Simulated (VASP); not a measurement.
# NdSbTe: how cutoff and mesh change the moments, part 2 of 2

How far do the magnetic moments of NdSbTe depend on cutoff and mesh? The starting structure is a computed structure from the Materials Project. The reference starts from antiferromagnetic moments, in one pattern that fits into this cell.

VASP 6.6.1.

Results so far: reference 3.04 μB on Nd; a 4×4×2 mesh 3.04 μB on Nd.

**4. Run with a 10×10×6 mesh (continued)**

Level of this step: PBEsol, spin-polarised from an antiferromagnetic start; plane waves and PAW (Nd, Te, Sb) (VASP).

From OUTCAR (step 4):

```text
  Total       -3.1841573     -3.1841573     -4.1046014      0.0000000      0.0000000      0.0000000
  in kB      -28.1836914    -28.1836914    -36.3307481      0.0000000      0.0000000      0.0000000
  external PRESSURE =     -30.8993769 kB  Pullay stress =       0.0000000 kB

 POSITION                                       TOTAL-FORCE (eV/Angst)
 -----------------------------------------------------------------------------------
      2.17128      0.00000      2.63699         0.000000     -0.000000      0.189113
      0.00000      2.17128      6.96178        -0.000000      0.000000     -0.189113
      2.17128      0.00000      5.99625         0.000000     -0.000000      0.202677
      0.00000      2.17128      3.60252         0.000000      0.000000     -0.202677
      2.17128      2.17128      0.00000         0.000000     -0.000000     -0.000000
      0.00000      0.00000      0.00000         0.000000      0.000000     -0.000000
 -----------------------------------------------------------------------------------
    total drift:                                0.000000      0.000000      0.000000

  FREE ENERGIE OF THE ION-ELECTRON SYSTEM (eV)
  ---------------------------------------------------
  free  energy   TOTEN  =       -36.4463571644 eV

  energy  without entropy=      -36.5193539987  energy(sigma->0) =      -36.47068944

 magnetization (x)
# of ion       s       p       d       f       tot
--------------------------------------------------
    1       -0.012  -0.117   0.046   3.121   3.038
    2        0.012   0.117  -0.046  -3.121  -3.038
    3        0.002   0.045  -0.002   0.000   0.045
    4       -0.002  -0.045   0.002   0.000  -0.045
    5        0.000   0.000   0.000   0.000   0.000
    6        0.000   0.000   0.000   0.000   0.000
--------------------------------------------------
tot          0.000   0.000   0.000   0.000   0.000

[... 1 part as in an earlier step ...]

[... 2 further parts left out ...]
[key lines of the parts left out:]
E-fermi :   5.9776
```

A 10×10×6 mesh: the moments inside the Nd spheres have a mean size of 3.04 μB, and the cell carries 0.00 μB, with no gap.

**5. Run with a cutoff of 560 eV**

Against step 2 the input has ENCUT = 560.

INCAR reads:

```
SYSTEM = NdSbTe
PREC = Accurate
ENCUT = 560
EDIFF = 1E-06
NELM = 150
ISMEAR = 1
SIGMA = 0.15
LREAL = .FALSE.
ALGO = Normal
GGA = PS
NBANDS = 34
ISPIN = 2
MAGMOM = 3 -3 0 0 0 0
LMAXMIX = 6
AMIX = 0.2
BMIX = 1E-04
AMIX_MAG = 0.8
BMIX_MAG = 1E-04
LORBIT = 11
LWAVE = .FALSE.
LCHARG = .FALSE.
KPAR = 4
```

POSCAR reads:

```
NdSbTe
1.0
    4.3425607900      0.0000000000      0.0000000000
    0.0000000000      4.3425607900      0.0000000000
    0.0000000000      0.0000000000      9.5987662200
Nd Te Sb
2 2 2
Direct
    0.5000000000      0.0000000000      0.2747212500
    0.0000000000      0.5000000000      0.7252787500
    0.5000000000      0.0000000000      0.6246897300
    0.0000000000      0.5000000000      0.3753102700
    0.5000000000      0.5000000000      0.0000000000
    0.0000000000      0.0000000000      0.0000000000
```

KPOINTS reads:

```
Automatic mesh
0
Gamma
8 8 4
0 0 0
```

Potentials, in the order of the species: Nd, Te and Sb (PBE family, release 64).

Run with:

```console
mpirun -np 4 vasp_std
```

Log:

```text
[... set-up lines as in an earlier step ...]
 entering main loop
       N       E                     dE             d eps       ncg     rms          rms(c)
DAV:   1     0.568548506889E+03    0.56855E+03   -0.17665E+04  6298   0.289E+03
DAV:   2     0.978132689155E+02   -0.47074E+03   -0.45141E+03  7860   0.427E+02
DAV:   3    -0.200969871690E+02   -0.11791E+03   -0.11147E+03 10984   0.282E+02
DAV:   4    -0.342979699322E+02   -0.14201E+02   -0.13435E+02 11740   0.107E+02
[...]
DAV:  24    -0.364714944566E+02    0.12658E-05   -0.89937E-07  5392   0.150E-02    0.288E-02
DAV:  25    -0.364714921125E+02    0.23441E-05   -0.23999E-06  6606   0.344E-02    0.940E-03
DAV:  26    -0.364714920696E+02    0.42909E-07   -0.20390E-06  5934   0.204E-02
   1 F= -.36471492E+02 E0= -.36496239E+02  d E =0.742393E-01  mag=    -0.0000
```

Wall time 4.1 min (4 MPI ranks of Intel Xeon Platinum 8488C (Sapphire Rapids), shared host); peak memory 3 GiB; 16 min of CPU time.

From OUTCAR (step 5):

```text
  Total       -2.9683070     -2.9683070     -4.0516675      0.0000000      0.0000000     -0.0000000
  in kB      -26.2731511    -26.2731511    -35.8622184      0.0000000      0.0000000     -0.0000000
  external PRESSURE =     -29.4695069 kB  Pullay stress =       0.0000000 kB

 POSITION                                       TOTAL-FORCE (eV/Angst)
 -----------------------------------------------------------------------------------
      2.17128      0.00000      2.63699         0.000000     -0.000000      0.188793
      0.00000      2.17128      6.96178         0.000000     -0.000000     -0.188793
      2.17128      0.00000      5.99625         0.000000     -0.000000      0.209055
      0.00000      2.17128      3.60252         0.000000     -0.000000     -0.209055
      2.17128      2.17128      0.00000         0.000000     -0.000000     -0.000000
      0.00000      0.00000      0.00000         0.000000      0.000000     -0.000000
 -----------------------------------------------------------------------------------
    total drift:                                0.000000      0.000000      0.000000

  FREE ENERGIE OF THE ION-ELECTRON SYSTEM (eV)
  ---------------------------------------------------
  free  energy   TOTEN  =       -36.4714920696 eV

  energy  without entropy=      -36.5457314029  energy(sigma->0) =      -36.49623851

 magnetization (x)
# of ion       s       p       d       f       tot
--------------------------------------------------
    1       -0.011  -0.116   0.046   3.122   3.041
    2        0.011   0.116  -0.046  -3.122  -3.041
    3        0.002   0.045  -0.002   0.000   0.045
    4       -0.002  -0.045   0.002   0.000  -0.045
    5        0.000   0.000   0.000   0.000   0.000
    6        0.000   0.000   0.000   0.000   0.000
--------------------------------------------------
tot          0.000   0.000   0.000   0.000   0.000

[... 1 part as in an earlier step ...]

[... 2 further parts left out ...]
[key lines of the parts left out:]
E-fermi :   5.9594
```

A cutoff of 560 eV: the moments inside the Nd spheres have a mean size of 3.04 μB, and the cell carries 0.00 μB, with no gap.

**6. All runs side by side**

```
               run  mean size of the moment on Nd (μB)  cell (μB)  gap on the mesh (eV)  core minutes
         reference                                3.04        0.0                  none          11.3
      a 4×4×2 mesh                                3.04        0.0                  none          4.47
    a 10×10×6 mesh                                3.04        0.0                  none          20.3
a cutoff of 560 eV                                3.04        0.0                  none          16.3
```

Core minutes are wall time times ranks of the run shown, on a shared host.

**7. Summary of results**

```yaml
mean_size_of_the_moment_on_nd_reference: 3.04 μB
mean_size_of_the_moment_on_nd_a_4x4x2_mesh: 3.04 μB
mean_size_of_the_moment_on_nd_a_10x10x6_mesh: 3.04 μB
mean_size_of_the_moment_on_nd_a_cutoff_of_560_ev: 3.04 μB
```

The Nd moment is 3.04 μB in the reference and no setting moves it by more than 0.005 μB. On finer settings it changes by +0.002 μB with a 10×10×6 mesh and +0.005 μB with a cutoff of 560 eV. The functional and the magnetic order aren't tested here. Orbital moments aren't included; in an f shell that isn't half filled they can be large. Further runs on this material are not shown.

[Lines on the potential files, build, host, timing and source positions are cut from VASP's logs without a mark.]

[Logs are printed without paths, hosts, clocks, repeated set-up lines and the standing remarks that a program may print on its own settings, such as how far it seeks lower states.]

[Hosts, paths, dates, database ids (printed as entryN), source tags and the programs' standing remarks are cut or masked in the printed files.]
